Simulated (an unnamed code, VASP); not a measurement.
# EuTiO3: VASP beside the unnamed code, part 2 of 3

One calculation is typed for both programs; each brings its own data sets and cutoff. How far apart do they land?  The cell comes out of the VASP series on this material, whose earlier steps may have relaxed, scaled or displaced it; both programs get it as it stands.

VASP 6.6.1 and the unnamed code.

So far: Set-up; the unnamed code: relaxation of cell and atoms, LDA, DFT+U.

**3. VASP: relaxation of cell and atoms, LDA, DFT+U**

Level of this step: LDA, DFT+U (Eu f 6 eV, Ti d 4 eV), spin-polarised from a ferromagnetic start; plane waves and PAW (Eu, Ti_sv, O) (VASP).

The same cell, functional (in two slightly different forms), mesh and smearing now go to VASP, with its own data sets and cutoff.

Lines of VASP's logs that name or quote its potential files are left out.

INCAR

```
SYSTEM = EuTiO3
PREC = Accurate
ENCUT = 520
EDIFF = 1E-07
NELM = 150
ISMEAR = 0
SIGMA = 0.03
LREAL = .FALSE.
ALGO = Normal
GGA = CA
NBANDS = 37
ISPIN = 2
MAGMOM = 7 1 0 0 0
LDAU = .TRUE.
LDAUTYPE = 2
LDAUL = 3 2 -1
LDAUU = 6 4 0
LDAUJ = 0 0 0
LDAUPRINT = 1
LASPH = .TRUE.
LMAXMIX = 6
AMIX = 0.2
BMIX = 1E-04
AMIX_MAG = 0.8
BMIX_MAG = 1E-04
LORBIT = 11
LWAVE = .FALSE.
LCHARG = .FALSE.
KPAR = 8
IBRION = 2
NSW = 50
ISIF = 3
EDIFFG = -0.002
```

POSCAR

```
EuTiO3
1.0
    3.8832407521      0.0000000000      0.0000000000
    0.0000000000      3.8832407521      0.0000000000
    0.0000000000      0.0000000000      3.8832407521
Eu Ti O
1 1 3
Direct
    0.0000000000      0.0000000000      0.0000000000
    0.5000000000      0.5000000000      0.5000000000
    0.5000000000      0.0000000000      0.5000000000
    0.0000000000      0.5000000000      0.5000000000
    0.5000000000      0.5000000000      0.0000000000
```

KPOINTS

```
Automatic mesh
0
Gamma
6 6 6
0 0 0
```

Potentials, in the order of the species: Eu, Ti_sv and O (PBE family, release 64).

The run is started by

```sh
mpirun -np 8 vasp_std
```

Output:

```text
[banner, memory and clock lines left out]
running    8 mpi-ranks, on    1 nodes
 distrk:  each k-point on    1 cores,    8 groups
 distr:  one band on    1 cores,    1 groups

 POSCAR found type information on POSCAR EuTiO
 POSCAR found :  3 types and       5 ions
|                                                                             |
|           W    W    AA    RRRRR   N    N  II  N    N   GGGG   !!!           |
|           W    W   A  A   R    R  NN   N  II  NN   N  G    G  !!!           |
|           W    W  A    A  R    R  N N  N  II  N N  N  G       !!!           |
|           W WW W  AAAAAA  RRRRR   N  N N  II  N  N N  G  GGG   !            |
|           WW  WW  A    A  R   R   N   NN  II  N   NN  G    G                |
|           W    W  A    A  R    R  N    N  II  N    N   GGGG   !!!           |
|                                                                             |
|     For optimal performance we recommend to set                             |
|       NCORE = 2 up to number-of-cores-per-socket                            |
|     NCORE specifies how many cores store one orbital (NPAR=cpu/NCORE).      |
|     This setting can greatly improve the performance of VASP for DFT.       |
|     The default, NCORE=1 might be grossly inefficient on modern             |
|     multi-core architectures or massively parallel machines. Do your        |
|     Unfortunately you need to use the default for GW and RPA                |
|     calculations (for HF NCORE is supported but not extensively tested      |
|     yet).                                                                   |
|                                                                             |

|                                                                             |
|               ----> ADVICE to this user running VASP <----                  |
|                                                                             |
|     You enforced a specific xc type in the INCAR file but a different       |
|     [... a line on the potential file left out ...]
|     I HOPE YOU KNOW WHAT YOU ARE DOING!                                     |
|                                                                             |

 LDA part: xc-table for (Slater(with rela. corr.)+CA(PZ))
 , standard interpolation
 POSCAR, INCAR and KPOINTS ok, starting setup
 FFT: planning ... GRIDC
 FFT: planning ... GRID_SOFT
 FFT: planning ... GRID
 WAVECAR not read
 entering main loop
       N       E                     dE             d eps       ncg     rms          rms(c)
DAV:   1     0.470416324014E+03    0.47042E+03   -0.20483E+04  4532   0.522E+03
DAV:   2     0.187866040778E+02   -0.45163E+03   -0.38756E+03  4354   0.764E+02
DAV:   3    -0.473723682325E+02   -0.66159E+02   -0.64862E+02  4786   0.193E+02
DAV:   4    -0.531949039942E+02   -0.58225E+01   -0.57935E+01  5702   0.432E+01
DAV:   5    -0.538594765698E+02   -0.66457E+00   -0.66372E+00  5046   0.129E+01    0.391E+01
DAV:   6    -0.514126391195E+02    0.24468E+01   -0.11302E+01  4612   0.369E+01    0.193E+01
DAV:   7    -0.500701658982E+02    0.13425E+01   -0.10193E+01  5104   0.270E+01    0.144E+01
DAV:   8    -0.501039173677E+02   -0.33751E-01   -0.15873E+00  4757   0.127E+01    0.128E+01
DAV:   9    -0.500765601753E+02    0.27357E-01   -0.26295E-01  4995   0.668E+00    0.868E+00
DAV:  10    -0.500705731616E+02    0.59870E-02   -0.83701E-02  4771   0.482E+00    0.425E+00
DAV:  11    -0.500622600290E+02    0.83131E-02   -0.65768E-02  5134   0.220E+00    0.207E+00
DAV:  12    -0.500663539198E+02   -0.40939E-02   -0.13338E-02  4658   0.183E+00    0.173E+00
DAV:  13    -0.500649475743E+02    0.14063E-02   -0.23812E-03  5055   0.543E-01    0.141E+00
DAV:  14    -0.500647590442E+02    0.18853E-03   -0.46362E-04  5270   0.218E-01    0.116E+00
DAV:  15    -0.500638614519E+02    0.89759E-03   -0.19911E-03  4139   0.440E-01    0.228E-01
DAV:  16    -0.500638558748E+02    0.55771E-05   -0.38102E-04  5208   0.302E-01    0.533E-02
DAV:  17    -0.500638413187E+02    0.14556E-04   -0.10283E-04  4608   0.155E-01    0.774E-02
DAV:  18    -0.500638439686E+02   -0.26499E-05   -0.25707E-05  5544   0.504E-02    0.950E-02
DAV:  19    -0.500638449408E+02   -0.97220E-06   -0.35332E-06  5241   0.170E-02    0.412E-02
DAV:  20    -0.500638444214E+02    0.51941E-06   -0.24624E-06  5059   0.221E-02    0.997E-03
DAV:  21    -0.500638444250E+02   -0.36289E-08   -0.87884E-07  4935   0.106E-02
   1 F= -.50063844E+02 E0= -.50063844E+02  d E =-.500638E+02  mag=     7.0000
 curvature:   0.00 expect dE= 0.000E+00 dE for cont linesearch  0.000E+00
 trial: gam= 0.00000 g(F)=  0.000E+00 g(S)=  0.112E-04 ort = 0.000E+00 (trialstep = 0.100E+01)
 search vector abs. value=  0.112E-04
 bond charge predicted
       N       E                     dE             d eps       ncg     rms          rms(c)
DAV:   1    -0.500640357764E+02   -0.19136E-03   -0.28707E-03  4130   0.583E-01    0.622E-01
DAV:   2    -0.500638904534E+02    0.14532E-03   -0.50209E-04  4669   0.356E-01    0.215E-01
DAV:   3    -0.500638506645E+02    0.39789E-04   -0.11012E-04  4401   0.135E-01    0.152E-01
DAV:   4    -0.500638421280E+02    0.85365E-05   -0.31711E-05  5344   0.430E-02    0.357E-02
DAV:   5    -0.500638381132E+02    0.40148E-05   -0.14116E-05  5269   0.341E-02    0.834E-02
DAV:   6    -0.500638383716E+02   -0.25850E-06   -0.34686E-06  5347   0.107E-02    0.554E-02
DAV:   7    -0.500638393250E+02   -0.95337E-06   -0.62791E-06  5097   0.104E-02    0.231E-02
DAV:   8    -0.500638395585E+02   -0.23353E-06   -0.61993E-07  4616   0.818E-03    0.665E-03
DAV:   9    -0.500638395668E+02   -0.83000E-08   -0.11783E-07  2880   0.267E-03
   2 F= -.50063840E+02 E0= -.50063840E+02  d E =0.485817E-05  mag=     7.0000
 trial-energy change:    0.000005  1 .order    0.000003   -0.000011    0.000017
 step:   0.3062(harm=  0.3998)  dis= 0.00000  next Energy=   -50.063846 (dE=-0.165E-05)
 bond charge predicted
       N       E                     dE             d eps       ncg     rms          rms(c)
DAV:   1    -0.500639408445E+02   -0.10129E-03   -0.13907E-03  4142   0.403E-01    0.426E-01
DAV:   2    -0.500638716179E+02    0.69227E-04   -0.24008E-04  4708   0.242E-01    0.150E-01
DAV:   3    -0.500638514524E+02    0.20165E-04   -0.54105E-05  4397   0.950E-02    0.103E-01
DAV:   4    -0.500638470853E+02    0.43672E-05   -0.15700E-05  5351   0.303E-02    0.239E-02
DAV:   5    -0.500638450898E+02    0.19955E-05   -0.62855E-06  5247   0.228E-02    0.546E-02
DAV:   6    -0.500638450728E+02    0.16948E-07   -0.15193E-06  5146   0.696E-03    0.357E-02
DAV:   7    -0.500638453721E+02   -0.29926E-06   -0.27736E-06  5108   0.755E-03    0.173E-02
DAV:   8    -0.500638455037E+02   -0.13165E-06   -0.35776E-07  4055   0.615E-03    0.282E-03
DAV:   9    -0.500638454970E+02    0.66948E-08   -0.85435E-08  2612   0.253E-03
   3 F= -.50063845E+02 E0= -.50063845E+02  d E =-.107202E-05  mag=     7.0000
 curvature:  -0.20 expect dE=-0.597E-08 dE for cont linesearch -0.597E-08
 trial: gam=-0.04956 g(F)=  0.157E-63 g(S)=  0.306E-07 ort = 0.585E-06 (trialstep = 0.861E+00)
 search vector abs. value=  0.184E-09
 reached required accuracy - stopping structural energy minimisation
```

(Part 2 of 3 ends here.)

[Lines on the potential files, build, host, timing and source positions are cut from VASP's logs without a mark.]

[Logs are printed without paths, hosts, clocks, repeated set-up lines and the standing remarks that a program may print on its own settings, such as how far it seeks lower states.]

[Hosts, paths, dates, database ids (printed as entryN), source tags and the programs' standing remarks are cut or masked in the printed files.]
